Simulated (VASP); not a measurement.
Method: PW91 GGA, VASP's PBE PAW potentials (set 64) (plane waves; VASP). For the first row: Settings: 520 eV cut-off, 11×11×11 Γ-centred mesh, first-order Methfessel-Paxton smearing of 0.10 eV, potentials Ca_sv.

```csv
system,energy (eV/atom)
Ca (fcc),-1.9307
Ca atom,-0.0268
```

The Ca atom is in a large box without symmetry, held at zero total spin (closed 4s shell); no zero-point energy is added.

The cohesive energy of fcc Ca is the energy of the free atom less that of the crystal per atom: -0.0268 − (-1.9307) = 1.904 eV/atom. Measured: 1.860 eV/atom at 0 K (as given by Subrata Jana et al., The Journal of Chemical Physics (2018), arXiv:1807.00350; finite-temperature (and zero-point) corrections as in the cited sets).
